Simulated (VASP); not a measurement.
# ZnFe (P4/mmm) in VASP: a series of runs

The runs below take ZnFe through single point, with PBEsol.

All numbers are computed with VASP 6.6.1; they aren't measurements. Logs are shortened: lines on timing, memory, paths and dates and some standing lists are left out, and cuts for length are marked.

### 1 The cell of the first run

Symmetry: P4/mmm, No. 123, tetragonal system. Conventional cell: a = 2.542 Å, b = 2.542 Å, c = 3.870 Å, α = 90.00°, β = 90.00°, γ = 90.00°. Within 3.4 Å of Zn (site symmetry 4/mmm) lie 4 Zn at 2.54 Å and 8 Fe at 2.64 Å. Fe (site symmetry 4/mmm) has 4 Fe at 2.54 Å and 8 Zn at 2.64 Å within 3.4 Å.

### 2 Single point, PBEsol

INCAR reads:

```
PREC = Accurate
ENCUT = 520
EDIFF = 1E-7
ISMEAR = 1
SIGMA = 0.05
LREAL = F
LASPH = T
NELM = 80
ALGO = Normal
ISIF = 2
LWAVE = F
LCHARG = F
GGA = PS
NBANDS = 28
```

KPOINTS reads:

```
Automatic mesh
0
Gamma
  9 5 6
```

POSCAR reads:

```
ZnFe
1.0
    2.5416020000      0.0000000000      0.0000000000
    0.0000000000      5.0832040000      0.0000000000
    0.0000000000      0.0000000000      3.8701510000
Zn Fe
2 2
Direct
    0.5000000000      0.2500000000      0.5000000000
    0.5000000000      0.7500000000      0.5000000000
    0.0000000000      0.0000000000      0.0000000000
    0.0000000000      0.5000000000      0.0000000000
```

Potentials or basis: VASP PAW PBE potentials, release 64 (Zn, Fe).

On the command line:

```console
$ cat potpaw_PBE.64/Zn/POTCAR potpaw_PBE.64/Fe/POTCAR > POTCAR
$ mpirun -np 1 vasp_std > vasp.out
```

OUTCAR:

```text
PREC = Accurate
   ENCUT = 520
   EDIFF = 1E-7
   ISMEAR = 1
   LREAL = F
   LASPH = T
   NELM = 80
   ISIF = 2
   GGA = PS

 ion  position               nearest neighbor table
   1  0.500  0.250  0.500-   2 2.54   2 2.54   4 2.64   3 2.64   4 2.64   3 2.64   3 2.64   4 2.64
                             3 2.64   4 2.64
   2  0.500  0.750  0.500-   1 2.54   1 2.54   4 2.64   3 2.64   4 2.64   3 2.64   3 2.64   4 2.64
                             3 2.64   4 2.64
   3  0.000  0.000  0.000-   4 2.54   4 2.54   1 2.64   1 2.64   2 2.64   2 2.64   1 2.64   2 2.64
                             1 2.64   2 2.64
   4  0.000  0.500  0.000-   3 2.54   3 2.54   1 2.64   1 2.64   2 2.64   2 2.64   1 2.64   2 2.64
                             1 2.64   2 2.64

  LATTYP: Found a simple orthorhombic cell.
 ALAT       =     2.5416020000
 B/A-ratio  =     1.5227211027
 C/A-ratio  =     2.0000000000

  Lattice vectors:

 A1 = (  -2.5416020000,   0.0000000000,   0.0000000000)
 A2 = (   0.0000000000,   0.0000000000,   3.8701510000)
 A3 = (   0.0000000000,   5.0832040000,   0.0000000000)

Analysis of symmetry for initial positions (statically):
=====================================================================
 Subroutine PRICEL returns following result:

  LATTYP: Found a simple tetragonal cell.
 ALAT       =     2.5416020000
 C/A-ratio  =     1.5227211027

  Lattice vectors:

 A1 = (   2.5416020000,   0.0000000000,   0.0000000000)
 A2 = (   0.0000000000,   2.5416020000,   0.0000000000)
 A3 = (   0.0000000000,   0.0000000000,   3.8701510000)

   2 primitive cells build up your supercell.

 Routine SETGRP: Setting up the symmetry group for a
 simple orthorhombic supercell.

 Subroutine GETGRP returns: Found  8 space group operations
 (whereof  8 operations were pure point group operations)
 out of a pool of  8 trial point group operations.

The static configuration has the point symmetry D_2h.

Analysis of symmetry for dynamics (positions and initial velocities):
=====================================================================
 Subroutine PRICEL returns following result:

  LATTYP: Found a simple tetragonal cell.
 ALAT       =     2.5416020000
 C/A-ratio  =     1.5227211027

  Lattice vectors:

 A1 = (   2.5416020000,   0.0000000000,   0.0000000000)
 A2 = (   0.0000000000,   2.5416020000,   0.0000000000)
 A3 = (   0.0000000000,   0.0000000000,   3.8701510000)

   2 primitive cells build up your supercell.

 Routine SETGRP: Setting up the symmetry group for a
 simple orthorhombic supercell.

 Subroutine GETGRP returns: Found  8 space group operations
 (whereof  8 operations were pure point group operations)
 out of a pool of  8 trial point group operations.

The dynamic configuration has the point symmetry D_2h.

 Subroutine INISYM returns: Found  8 space group operations
 (whereof  8 operations are pure point group operations),
 and found     2 'primitive' translations

----------------------------------------------------------------------------------------

                                     Primitive cell

  volume of cell :      25.0002

  direct lattice vectors                    reciprocal lattice vectors
     2.541602000  0.000000000  0.000000000     0.393452633  0.000000000  0.000000000
     0.000000000  2.541602000  0.000000000     0.000000000  0.393452633  0.000000000
     0.000000000  0.000000000  3.870151000     0.000000000  0.000000000  0.258387851

  length of vectors
     2.541602000  2.541602000  3.870151000     0.393452633  0.393452633  0.258387851

  position of ions in fractional coordinates (direct lattice)
     0.500000000  0.500000000  0.500000000
     0.000000000  0.000000000  0.000000000

  ion indices of the primitive-cell ions
   primitive index   ion index
                 1           1
                 2           3

----------------------------------------------------------------------------------------

 KPOINTS: Automatic mesh

Automatic generation of k-mesh.
 Grid dimensions read from file:
 generate k-points for:    9    5    6

 Generating k-lattice:

  Cartesian coordinates                     Fractional coordinates (reciprocal lattice)
     0.043716959  0.000000000  0.000000000     0.111111111  0.000000000  0.000000000
     0.000000000  0.039345263  0.000000000     0.000000000  0.200000000  0.000000000
     0.000000000  0.000000000  0.043064642     0.000000000  0.000000000  0.166666667

  Length of vectors
     0.043716959  0.039345263  0.043064642

  Shift w.r.t. Gamma in fractional coordinates (k-lattice)
     0.000000000  0.000000000  0.000000000

 Subroutine IBZKPT returns following result:
 ===========================================

 Found     60 irreducible k-points:

 Following reciprocal coordinates:
            Coordinates               Weight
  0.000000  0.000000  0.000000      1.000000
  0.111111  0.000000  0.000000      2.000000
  0.222222  0.000000  0.000000      2.000000
  0.333333  0.000000  0.000000      2.000000
  0.444444  0.000000  0.000000      2.000000
  0.000000  0.200000  0.000000      2.000000
[... 16 lines left out ...]
  0.222222  0.200000  0.166667      8.000000
  0.333333  0.200000  0.166667      8.000000
 [... further k-points ...]
   k-points           NKPTS =     60   k-points in BZ     NKDIM =     60   number of bands    NBANDS=     28
   number of dos      NEDOS =    301   number of ions     NIONS =      4
   total plane-waves  NPLWV =  24000
   dimension x,y,z NGX =    20 NGY =   40 NGZ =   30
   dimension x,y,z NGXF=    40 NGYF=   80 NGZF=   60
   ions per type =               2   2
   NGX,Y,Z   is equivalent  to a cutoff of  13.08, 13.08, 12.89 a.u.
   NGXF,Y,Z  is equivalent  to a cutoff of  26.16, 26.16, 25.77 a.u.
 SYSTEM =  unknown system
   PREC   = accura    normal or accurate (medium, high low for compatibility)
   ISTART =      0    job   : 0-new  1-cont  2-samecut
   ICHARG =      2    charge: 1-file 2-atom 10-const
   ISPIN  =      1    spin polarized calculation?
   LNONCOLLINEAR =      F non collinear calculations
   LSORBIT =      F    spin-orbit coupling
   LASPH  =      T    aspherical Exc in radial PAW
   ENCUT  =  520.0 eV  38.22 Ry    6.18 a.u.   4.73  9.45  7.20*2*pi/ulx,y,z
   NELM   =     80;   NELMIN=  2; NELMDL= -5     # of ELM steps
   EDIFF  = 0.1E-06   stopping-criterion for ELM
   LREAL  =      F    real-space projection
   EDIFFG = 0.1E-05   stopping-criterion for IOM
   NSW    =      0    number of steps for IOM
   IBRION =     -1    ionic relax: 0-MD 1-quasi-New 2-CG
   NFREE  =      0    steps in history (QN), initial steepest desc. (CG)
   ISIF   =      2    stress and relaxation
   ISYM   =      2    0-nonsym 1-usesym 2-fastsym
   POTIM  = 0.5000    time-step for ionic-motion
   TEBEG  =    0.0;   TEEND  =   0.0 temperature during run
   PSTRESS=    0.0 pullay stress
   NELECT =      40.0000    total number of electrons
   NUPDOWN=      -1.0000    fix difference up-down
   EMIN   =  10.00;   EMAX   =-10.00  energy-range for DOS
   EFERMI =   0.00;   METHOD = LEGACY
   ISMEAR =     1;   SIGMA  =   0.05  broadening in eV -4-tet -1-fermi 0-gaus
   EFERMI_NEDOS =   21; number of points for ismear=-14 and -15
   IALGO  =     38    algorithm
   IMIX   =      4    mixing-type and parameters
     AMIX     =   0.40;   BMIX     =  1.00
     AMIX_MAG =   1.60;   BMIX_MAG =  1.00
  volume/ion in A,a.u.               =      12.50        84.35
  Fermi-wavevector in a.u.,A,eV,Ry     =   1.519744  2.871900 31.424321  2.309622
  Thomas-Fermi vector in A             =   2.628689
   LORBIT       =      0    0 simple, 1 ext, 2 COOP (PROOUT), +10 PAW based schemes
   GGA     = PS    functional components
   LHFCALC =     F    Hartree Fock is set to
   AEXX    =    0.0000 exact exchange contribution
   IVDW    =     0    specifies the selected vdW correction
   LEPSILON=     F    determine dielectric tensor
   LRPA    =     F    only Hartree local field effects (RPA)
 non-spin polarized calculation
 Methfessel and Paxton  Order N= 1 SIGMA  =   0.05
  energy-cutoff  :      520.00
  volume of cell :       50.00
 maximum number of plane-waves:      1370
 NGX is ok and might be reduce to    20
   NGX =  9   NGY = 19   NGZ = 15

 number of electron      39.9999971 magnetization

 Free energy of the ion-electron system (eV)
  ---------------------------------------------------
  ext. energy  EPLUGINS =         0.00000000
  ---------------------------------------------------
  free energy    TOTEN  =       -19.69853907 eV

  energy without entropy =      -19.69749785  energy(sigma->0) =      -19.69819200

 E-fermi :   4.1794     XC(G=0): -12.7645

 val. band max:        4.1775620955   @ k =   0.1111   0.0000   0.5000
 cond. band min:       4.1797566327   @ k =   0.3333   0.4000   0.1667
 fundamental gap:      0.0021945372
 Fermi energy:         4.1793741145

 k-point     1 :       0.0000    0.0000    0.0000
  band No.  band energies     occupation
      1      -5.6370      2.00000
      2      -3.6843      2.00000
      3      -3.4936      2.00000
      4      -3.4320      2.00000
      5      -3.2535      2.00000
      6      -2.7988      2.00000
[... 20 lines left out ...]
     27      12.3941      0.00000
     28      12.8795      0.00000

 k-point     2 :       0.1111    0.0000    0.0000
  band No.  band energies     occupation
      1      -5.3326      2.00000
      2      -3.6160      2.00000
      3      -3.3590      2.00000
      4      -3.3199      2.00000
      5      -3.2511      2.00000
      6      -2.9079      2.00000
[... 20 lines left out ...]
     27      12.7897      0.00000
     28      12.9962      0.00000

 k-point     3 :       0.2222    0.0000    0.0000
  band No.  band energies     occupation
      1      -4.4905      2.00000
      2      -3.4181      2.00000
      3      -3.2840      2.00000
      4      -3.2461      2.00000
      5      -3.1406      2.00000
      6      -2.9253      2.00000
[... 616 lines left out ...]
      3      -3.2909      2.00000
      4      -3.1697      2.00000
      5      -3.0928      2.00000
      6      -2.9273      2.00000
[... 20 lines left out ...]
     27      12.6317      0.00000
     28      13.7573      0.00000

 k-point    24 :       0.3333    0.2000    0.1667
  band No.  band energies     occupation
      1      -3.5320      2.00000
      2      -3.5234      2.00000
      3      -3.1951      2.00000
      4      -3.1771      2.00000
      5      -3.0526      2.00000
      6      -2.8700      2.00000
[... 20 lines left out ...]
     27      12.0218      0.00000
     28      13.6331      0.00000

 [... further k-points ...]

------------------------ aborting loop because EDIFF is reached ----------------------------------------

  FORCE on cell =-STRESS in cart. coord.  units (eV):
  Direction    XX          YY          ZZ          XY          YZ          ZX
  --------------------------------------------------------------------------------------
  -------------------------------------------------------------------------------------
  Total       -3.7956237     -4.1690420     -3.9173892      0.0000000      0.0000000      0.0000000
  in kB     -121.6244078   -133.5899722   -125.5261810      0.0000000      0.0000000      0.0000000
  external PRESSURE =    -126.9135203 kB  Pullay stress =       0.0000000 kB

 VOLUME and BASIS-vectors are now :
 -----------------------------------------------------------------------------
  energy-cutoff  :      520.00
  volume of cell :       50.00
      direct lattice vectors                 reciprocal lattice vectors
     2.541602000  0.000000000  0.000000000     0.393452633  0.000000000  0.000000000
     0.000000000  5.083204000  0.000000000     0.000000000  0.196726317  0.000000000
     0.000000000  0.000000000  3.870151000     0.000000000  0.000000000  0.258387851

 POSITION                                       TOTAL-FORCE (eV/Angst)
 -----------------------------------------------------------------------------------
      1.27080      1.27080      1.93508        -0.000000      0.000000     -0.000000
      1.27080      3.81240      1.93508        -0.000000      0.000000     -0.000000
      0.00000      0.00000      0.00000         0.000000      0.000000      0.000000
      0.00000      2.54160      0.00000         0.000000      0.000000      0.000000
 -----------------------------------------------------------------------------------
    total drift:                               -0.000000      0.000000      0.000000

  FREE ENERGIE OF THE ION-ELECTRON SYSTEM (eV)
  ---------------------------------------------------
  free  energy   TOTEN  =       -19.6985390688 eV

  energy  without entropy=      -19.6974978545  energy(sigma->0) =      -19.69819200
```

Run time: 47 s. Hardware: 1 thread of Intel Xeon 6975P-C (Granite Rapids), shared host; peak memory 0.21 GiB.

What came out:

* Free energy: -19.6985 eV
* Pressure: -12.7 GPa
* Band gap on the k mesh: zero (bands 20 and 21 overlap by 0.62 eV)

Levels at points of the mesh, in eV from the Fermi level:
```csv
k point,band 17,band 18,band 19,band 20,band 21,band 22,band 23,band 24
"(0.00, 0.00, 0.00)",-1.77,-0.41,-0.07,0.14,0.15,0.22,0.59,2.04
"(0.00, 0.00, 0.50)",-1.10,-0.91,-0.31,-0.07,-0.06,-0.02,0.25,0.59
```

Caveat: the cell stands under tension; the PAW data sets were made with another functional, which shifts forces and pressure a little; the run has no spin polarisation.

### 3 Single point, PBEsol, collinear spin, ferromagnetic start

INCAR reads:

```
  PREC = Accurate
  ENCUT = 520
  EDIFF = 1E-7
  ISMEAR = 1
  SIGMA = 0.05
  LREAL = False
  LASPH = True
  NELM = 150
  ALGO = Normal
  ISIF = 2
  LWAVE = False
  LCHARG = True
  ISPIN = 2
  MAGMOM = 0 0 4.2 4.2
  LORBIT = 11
  LMAXMIX = 4
  GGA = PS
  LELF = True
  LVHAR = True
  NBANDS = 32
```

KPOINTS is that of step 2.

POSCAR is that of step 2.

Potentials or basis: VASP PAW PBE potentials, release 64 (Zn, Fe).

On the command line:

```console
$ cat potpaw_PBE.64/Zn/POTCAR potpaw_PBE.64/Fe/POTCAR > POTCAR
$ mpirun -np 1 vasp_std > vasp.out
```

OUTCAR:

```text
PREC = Accurate
   ENCUT = 520
   EDIFF = 1E-7
   ISMEAR = 1
   LREAL = False
   LASPH = True
   NELM = 150
   ISIF = 2
   ISPIN = 2
   LORBIT = 11
   GGA = PS

 ion  position               nearest neighbor table
   1  0.500  0.250  0.500-   2 2.54   2 2.54   4 2.64   3 2.64   4 2.64   3 2.64   3 2.64   4 2.64
                             3 2.64   4 2.64
   2  0.500  0.750  0.500-   1 2.54   1 2.54   4 2.64   3 2.64   4 2.64   3 2.64   3 2.64   4 2.64
                             3 2.64   4 2.64
   3  0.000  0.000  0.000-   4 2.54   4 2.54   1 2.64   1 2.64   2 2.64   2 2.64   1 2.64   2 2.64
[... 1947 lines left out ...]
     2.541602000  0.000000000  0.000000000     0.393452633  0.000000000  0.000000000
     0.000000000  5.083204000  0.000000000     0.000000000  0.196726317  0.000000000
     0.000000000  0.000000000  3.870151000     0.000000000  0.000000000  0.258387851

 POSITION                                       TOTAL-FORCE (eV/Angst)
 -----------------------------------------------------------------------------------
      1.27080      1.27080      1.93508         0.000000     -0.000000      0.000000
      1.27080      3.81240      1.93508         0.000000     -0.000000      0.000000
      0.00000      0.00000      0.00000        -0.000000     -0.000000     -0.000000
      0.00000      2.54160      0.00000        -0.000000      0.000000     -0.000000
 -----------------------------------------------------------------------------------
    total drift:                               -0.000000      0.000000      0.000000

  FREE ENERGIE OF THE ION-ELECTRON SYSTEM (eV)
  ---------------------------------------------------
  free  energy   TOTEN  =       -21.0174784478 eV

  energy  without entropy=      -21.0173539673  energy(sigma->0) =      -21.01743695

 total charge

# of ion       s       p       d       tot
------------------------------------------
    1        0.626   0.598   9.729  10.953
    2        0.626   0.598   9.729  10.953
    3        0.419   0.448   6.236   7.103
    4        0.419   0.448   6.236   7.103
--------------------------------------------------
tot          2.091   2.091  31.929  36.111

 magnetization (x)

# of ion       s       p       d       tot
------------------------------------------
    1       -0.019  -0.060   0.018  -0.061
    2       -0.019  -0.060   0.018  -0.061
    3        0.012   0.003   2.407   2.422
    4        0.012   0.003   2.407   2.422
--------------------------------------------------
tot         -0.014  -0.115   4.852   4.723
```

OSZICAR:

```text
N       E                     dE             d eps       ncg     rms          rms(c)
DAV:   1     0.263237160646E+03    0.26324E+03   -0.17970E+04  8136   0.185E+03
DAV:   2    -0.201013926465E+01   -0.26525E+03   -0.24897E+03  7704   0.356E+02
DAV:   3    -0.227649044956E+02   -0.20755E+02   -0.20293E+02  8832   0.117E+02
DAV:   4    -0.230442990917E+02   -0.27939E+00   -0.27922E+00  8568   0.149E+01
DAV:   5    -0.230466773196E+02   -0.23782E-02   -0.23782E-02  8776   0.129E+00    0.180E+01
DAV:   6    -0.231643527630E+02   -0.11768E+00   -0.17459E+01  8904   0.611E+01    0.160E+01
DAV:   7    -0.210862028410E+02    0.20781E+01   -0.90418E+00  9152   0.604E+01    0.672E+00
DAV:   8    -0.210500175569E+02    0.36185E-01   -0.64349E-01  8728   0.829E+00    0.258E+00
DAV:   9    -0.210192122736E+02    0.30805E-01   -0.85824E-02  9816   0.299E+00    0.107E+00
DAV:  10    -0.210175674359E+02    0.16448E-02   -0.58933E-03  9288   0.921E-01    0.402E-01
DAV:  11    -0.210175721722E+02   -0.47363E-05   -0.84100E-04  9120   0.350E-01    0.124E-01
DAV:  12    -0.210174970449E+02    0.75127E-04   -0.28125E-04  9960   0.177E-01    0.432E-02
DAV:  13    -0.210174818932E+02    0.15152E-04   -0.45471E-05  8904   0.774E-02    0.262E-02
DAV:  14    -0.210174788370E+02    0.30563E-05   -0.50425E-06  9024   0.285E-02    0.833E-03
DAV:  15    -0.210174786550E+02    0.18191E-06   -0.34214E-07  7880   0.546E-03    0.387E-03
DAV:  16    -0.210174784693E+02    0.18572E-06   -0.30785E-08  4592   0.249E-03    0.144E-03
DAV:  17    -0.210174784478E+02    0.21569E-07   -0.35278E-08  4472   0.180E-03
   1 F= -.21017478E+02 E0= -.21017437E+02  d E =-.124480E-03  mag=     4.7171
```

stdout:

```text
POSCAR found type information on POSCAR ZnFe
 POSCAR found :  2 types and       4 ions
 scaLAPACK will be used
 -----------------------------------------------------------------------------
|                                                                             |
|                                                                             |
|     You enforced a specific xc type in the INCAR file but a different       |
|     I HOPE YOU KNOW WHAT YOU ARE DOING!                                     |
|                                                                             |
 -----------------------------------------------------------------------------

 LDA part: xc-table for (Slater+PW92), standard interpolation
 POSCAR, INCAR and KPOINTS ok, starting setup
 FFT: planning ... GRIDC
 FFT: planning ... GRID_SOFT
 FFT: planning ... GRID
 WAVECAR not read
 entering main loop
```

It took 1.7 min on 1 thread of Intel Xeon 6975P-C (Granite Rapids), shared host; peak memory 0.27 GiB.

What came out:

```yaml
Free_energy: -21.0175 eV
Pressure: -4.8 GPa
Net_moment: 4.72 μB per cell
Site_moments: Zn -0.06; Fe +2.42 μB
Valence_electrons_inside_the_program's_atomic_spheres: Zn 10.95; Fe 7.10
```

Levels at points of the mesh, in eV from the Fermi level:
Spin up:
| k point | band 19 | band 20 | band 21 | band 22 | band 23 | band 24 | band 25 | band 26 |
| --- | --- | --- | --- | --- | --- | --- | --- | --- |
| (0.00, 0.00, 0.00) | -1.46 | -1.45 | -1.41 | -1.11 | -0.41 | 0.78 | 5.03 | 7.73 |
| (0.00, 0.00, 0.50) | -1.65 | -1.65 | -1.42 | -1.37 | -1.27 | -1.11 | 2.10 | 4.01 |
Spin down:
| k point | band 16 | band 17 | band 18 | band 19 | band 20 | band 21 |
| --- | --- | --- | --- | --- | --- | --- |
| (0.00, 0.00, 0.00) | -1.71 | -1.26 | -0.30 | 0.76 | 1.05 | 1.07 |
| (0.00, 0.00, 0.50) | -1.58 | -1.14 | -0.54 | 0.59 | 0.81 | 0.83 |

Caveat: the cell stands under tension; the PAW data sets were made with another functional, which shifts forces and pressure a little.

(Continued in part 2 of 2.)

The gap in the log of VASP goes by the Fermi energy; the results here count the filled bands.